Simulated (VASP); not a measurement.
Space group Im-3m (No. 229); a = b = c = 2.9777 Å, α = β = γ = 90.00°

```
atom  site  symmetry       x       y       z
----  ----  --------  ------  ------  ------
V       2a      m-3m  0.0000  0.0000  0.0000
```
(The calculation used a cell of 1 atom; values per cell refer to that cell.)

These are MS2 meta-GGA, VASP's PBE PAW potentials (set 64) (plane waves; VASP) values and carry that method's errors. Settings: 520 eV cut-off, 17×17×17 Γ-centred mesh, first-order Methfessel-Paxton smearing of 0.10 eV, potentials V_sv.

### Question
Give the energy at these volumes per atom, relative to the lowest: 12.40, 12.80, 13.19, 13.59, 13.98 Å³.

### Answer
34.4, 8.4, 0.0, 6.8, 26.1 meV/atom. A third-order Birch-Murnaghan fit gives B0 = 201 GPa and B0′ = 4.5.

Measured: bulk modulus 161 GPa at 0 K (computed value off by +24.8 %), as given by H. Levämäki et al., Physical Review B (2014), arXiv:1402.3671 [corrected for temperature and zero-point phonon effects]; a 3.021 Å at 0 K (computed value off by -1.4 %), as given by Daniel Mejia-Rodriguez et al., Physical Review B (2018), arXiv:1807.09216 [static lattice: zero-point anharmonic expansion removed].

The compound is V in the bcc structure. It was relaxed first, which changed the volume by -5 %. The run is not spin-polarised, so no magnetic state was tried.
